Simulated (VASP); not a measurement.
Here is a VASP 6.6.1 calculation.

File INCAR:

```
SYSTEM = HgPt
PREC     = Accurate       ! precision mode
ENCUT    = 520            ! plane-wave cutoff, eV
EDIFF    = 1E-6           ! SCF threshold, eV
ISMEAR   = 1              ! smearing method
SIGMA    = 0.1            ! smearing width, eV
LREAL    = .False.        ! projectors in reciprocal space
LASPH    = .True.         ! aspherical terms in the spheres
NELM     = 100            ! most SCF steps
ALGO     = Fast           ! electronic algorithm
ISIF     = 2              ! what is computed and relaxed
LWAVE    = .False.        ! write WAVECAR
LCHARG   = .False.        ! write CHGCAR
LDIPOL   = .True.       
IDIPOL   = 3            
DIPOL    = 0.5 0.5 0.500
GGA      = PE             ! functional
NBANDS   = 42             ! bands
```

File KPOINTS:

```
Automatic mesh
0
Gamma
  6 6 1
  0 0 0
```

POSCAR

```
HgPt
1.0
    2.9710000000      0.0000000000      0.0000000000
    0.0000000000      2.9710000000      0.0000000000
    0.0000000000      0.0000000000     21.5625000000
Hg Pt
3 3
Direct
    0.0000000000      0.0000000000      0.2782608696
    0.0000000000      0.0000000000      0.4556521739
    0.0000000000      0.0000000000      0.6330434783
    0.5000000000      0.5000000000      0.3669565217
    0.5000000000      0.5000000000      0.5443478261
    0.5000000000      0.5000000000      0.7217391304
```

Potentials or basis: VASP PAW PBE potentials, release 64 (Hg, Pt).

Run with:

```bash
$ cat potpaw_PBE.64/Hg/POTCAR potpaw_PBE.64/Pt/POTCAR > POTCAR
$ mpirun -np 1 vasp_std > vasp.out
```

(1) What does it give for the band gap on the k mesh?

(2) Predict the largest force.

Answers

(1) none (metal or under the smearing width).

(2) 0.796 eV/Å.

Time and hardware: the PBE single point behind this (6 atoms in its input) took 68 s of wall time on one MPI rank of Intel Xeon 6975P-C (Granite Rapids). The host was shared, so the time is rough.
